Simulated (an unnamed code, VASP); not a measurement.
# AlN: VASP beside the unnamed code, part 2 of 2

One calculation is typed for both programs; each brings its own data sets. How far apart do they land? The cell is taken from a series of runs on this material, whose earlier steps may have relaxed, scaled, displaced or heated it; both programs get it as it stands.

VASP 6.6.1 and the unnamed code.

So far. Step 3 (unnamed code: single point, PBE, pair 1): The run ends at a pressure of 8.54 GPa. Step 5 (VASP: single point, PBE, pair 2): The run ends at a pressure of 13.19 GPa.

### 6. The unnamed code: single point, PBE, pair 2

Level of this step: the unnamed code beside VASP: Kohn-Sham DFT, plane waves, PBE (unnamed code).

The same cell, functional and mesh now go to the unnamed code, which takes its cutoff from its data sets.

The cell is taken from a series of runs on this material, whose earlier steps may have relaxed, scaled, displaced or heated it; both programs get it as it stands.

The input, input.yaml:

```yaml
crystal:
  lattice:
    - [0.0, 2.1563219791, 2.1563219791]
    - [2.1563219791, 0.0, 2.1563219791]
    - [2.1563219791, 2.1563219791, 0.0]
  atoms:
    - { symbol: "N", position: [0.25, 0.25, 0.25] }
    - { symbol: Al, position: [0.0, 0.0, 0.0] }
kpoints:
  mp_grid: { grid: [12, 12, 12] }
hamiltonian:
  xc: pbe
  pseudopotentials: { kind: paw, paw: { folder: soft_1 } }
scf:
  occupations: { method: fixed }
output:
  forces: true
  stress: true
  eigenvalues: true
```

Command:

```sh
dft run input.yaml --threads 4 --pin off --max-ram 10240MiB --backend cpu --events-out ev --progress --plain --runs-dir out
```

Numbers of over 12 decimals in the logs are rounded to 6 here.

The program printed:

```text
[...]
Crystal: 2 atoms, lattice volume = 20.053 Å³
Basis set: ecut = 420 eV, 387 PW (Γ), exchange–correlation on 48×48×48 points (8 copies of the dense FFT grid, shifted against one another)
Bands: 8, of which v1, the nominal top of the filled ones, is band 4 counted from 1 (3 counted from 0)
Symmetry: 24 space group operations
[...]
k-points: 72 of 1728 (time reversal used)
[...]
Free energy (F): -924.165589 eV
[...]
Internal energy: -924.165589 eV  (E = F + TS)
E sigma→0 (E₀):  -924.165589 eV
Fermi energy:    7.369609 eV
[...]
--- Stress (GPa, compression-positive) ---
       13.480149       0.000000      -0.000000
        0.000000      13.480149       0.000000
       -0.000000       0.000000      13.480149
  P = ⅓ Tr σ = 13.4801 GPa (134.801 kbar)
--- Band table (eV; the first three rows and the last of 72) ---
[...]
[key lines of the parts left out:]
SCF converged after 7 iterations
```

The job ended after 0.56 s (4 threads of Arm Neoverse V1, shared host; peak memory 0.27 GiB).

The run ends at a pressure of 13.48 GPa.

### 7. Differences

The two programs side by side:

```
              quantity  unnamed  VASP  difference
        pressure (GPa)   13.48  13.19       +0.29
gap on the k mesh (eV)   3.344  3.337      +0.007
```

A gap on the mesh is an upper bound, since the band edges may lie between its points.

### 8. VASP: single point, PBE, pair 3

With cell and atoms fixed, the geometry can't cause a difference; cores, projectors, grids and the points listed under the comparison can. The cell compared in this pair holds 19.63 Å³, against 20.05 Å³ for the pair before.

The input, INCAR:

```
SYSTEM = AlN
PREC = Accurate
ENCUT = 600
EDIFF = 1E-06
NELM = 120
ISMEAR = 0
SIGMA = 0.01
LREAL = .FALSE.
ALGO = Normal
GGA = PE
NBANDS = 10
LORBIT = 11
LWAVE = .FALSE.
LCHARG = .FALSE.
ISIF = 2
LASPH = .TRUE.
GGA_COMPAT = .FALSE.
EFERMI = MIDGAP
```

The input, POSCAR:

```
AlN
1.0
    0.0000000000      2.1409191535      2.1409191535
    2.1409191535      0.0000000000      2.1409191535
    2.1409191535      2.1409191535      0.0000000000
N Al
1 1
Direct
    0.2500000000      0.2500000000      0.2500000000
    0.0000000000      0.0000000000      0.0000000000
```

The input, KPOINTS:

```
Automatic mesh
0
Gamma
12 12 12
0 0 0
```

Potentials, in the order of the species: N and Al (PBE family, release 64).

Command:

```sh
mpirun -np 1 vasp_std
```

The program printed:

```text
[... set-up lines as in an earlier step ...]
 entering main loop
       N       E                     dE             d eps       ncg     rms          rms(c)
DAV:   1     0.149408409177E+02    0.14941E+02   -0.42127E+03  1464   0.749E+02
DAV:   2    -0.161933906999E+02   -0.31134E+02   -0.29804E+02  1768   0.164E+02
DAV:   3    -0.172537024120E+02   -0.10603E+01   -0.10590E+01  1720   0.296E+01
DAV:   4    -0.172586611136E+02   -0.49587E-02   -0.49584E-02  1660   0.211E+00
[...]
DAV:  10    -0.147555346715E+02   -0.57108E-04   -0.37057E-04  1574   0.134E-01    0.196E-02
DAV:  11    -0.147555394698E+02   -0.47983E-05   -0.18298E-05  1618   0.312E-02    0.106E-02
DAV:  12    -0.147555396721E+02   -0.20224E-06   -0.44380E-07   848   0.597E-03
   1 F= -.14755540E+02 E0= -.14755540E+02  d E =0.000000E+00
```

OUTCAR, selected parts (step 8):

```text
  Total        2.2866439      2.2866439      2.2866439      0.0000000      0.0000000      0.0000000
  in kB      186.6716325    186.6716325    186.6716325      0.0000000      0.0000000      0.0000000
  external PRESSURE =     186.6716325 kB  Pullay stress =       0.0000000 kB

 POSITION                                       TOTAL-FORCE (eV/Angst)
 -----------------------------------------------------------------------------------
      1.07046      1.07046      1.07046        -0.000000     -0.000000     -0.000000
      0.00000      0.00000      0.00000         0.000000      0.000000      0.000000
 -----------------------------------------------------------------------------------
    total drift:                                0.000000      0.000000      0.000000

  FREE ENERGIE OF THE ION-ELECTRON SYSTEM (eV)
  ---------------------------------------------------
  free  energy   TOTEN  =       -14.7555396721 eV

  energy  without entropy=      -14.7555396721  energy(sigma->0) =      -14.75553967

[... 1 part as in an earlier step ...]

[... 2 further parts left out ...]
[key lines of the parts left out:]
E-fermi :   8.2211
```

The run ends at a pressure of 18.67 GPa.

### 9. The unnamed code: single point, PBE, pair 3

The same cell, functional and mesh now go to the unnamed code, which takes its cutoff from its data sets.

The cell is taken from a series of runs on this material, whose earlier steps may have relaxed, scaled, displaced or heated it; both programs get it as it stands.

input.yaml, the sections that differ from step 6:

```yaml
crystal:
  lattice:
    - [0.0, 2.1409191535, 2.1409191535]
    - [2.1409191535, 0.0, 2.1409191535]
    - [2.1409191535, 2.1409191535, 0.0]
  atoms:
    - { symbol: "N", position: [0.25, 0.25, 0.25] }
    - { symbol: Al, position: [0.0, 0.0, 0.0] }
# kpoints, hamiltonian, scf, output: as in step 6
```

Command:

```sh
dft run input.yaml --threads 4 --pin off --max-ram 10240MiB --backend cpu --events-out ev --progress --plain --runs-dir out
```

The program printed:

```text
[...]
Crystal: 2 atoms, lattice volume = 19.626 Å³
Basis set: ecut = 420 eV, 387 PW (Γ), exchange–correlation on 48×48×48 points (8 copies of the dense FFT grid, shifted against one another)
Bands: 8, of which v1, the nominal top of the filled ones, is band 4 counted from 1 (3 counted from 0)
Symmetry: 24 space group operations
[...]
k-points: 72 of 1728 (time reversal used)
[...]
Free energy (F): -924.122535 eV
[...]
Internal energy: -924.122535 eV  (E = F + TS)
E sigma→0 (E₀):  -924.122535 eV
Fermi energy:    7.603744 eV
[...]
--- Stress (GPa, compression-positive) ---
       18.937606      -0.000000       0.000000
        0.000000      18.937606       0.000000
       -0.000000       0.000000      18.937606
  P = ⅓ Tr σ = 18.9376 GPa (189.376 kbar)
--- Band table (eV; the first three rows and the last of 72) ---
[...]
[key lines of the parts left out:]
SCF converged after 7 iterations
```

The job ended after 0.58 s (4 threads of Arm Neoverse V1, shared host; peak memory 0.27 GiB).

The run ends at a pressure of 18.94 GPa.

### 10. Differences

Compared:

```
              quantity  unnamed  VASP  difference
        pressure (GPa)   18.94  18.67       +0.27
gap on the k mesh (eV)   3.354  3.347      +0.008
```

A gap on the mesh is an upper bound, since the band edges may lie between its points.

### 11. Results

```yaml
difference_in_gap_on_the_k_mesh_single_point_pbe_pair_1: 0.0070 eV
difference_in_gap_on_the_k_mesh_single_point_pbe_pair_2: 0.0073 eV
difference_in_gap_on_the_k_mesh_single_point_pbe_pair_3: 0.0076 eV
```

The difference in gap on the k mesh is 0.0076 eV (single point, PBE, pair 3), within the 0.08 eV picked in this series as the mark of a large difference. 5 further pairs of this series are not shown here. Such differences can come from data sets, numerical settings and the points named under the comparisons, not from the functional's error against experiment.

[Lines on the potential files, build, host, timing and source positions are cut from VASP's logs without a mark.]

[Logs are printed without paths, hosts, clocks, repeated set-up lines and the standing remarks that a program may print on its own settings, such as how far it seeks lower states.]

[Hosts, paths, dates, database ids (printed as entryN), source tags and the programs' standing remarks are cut or masked in the printed files.]

[VASP runs that did not converge can be left out without a line of their own.]
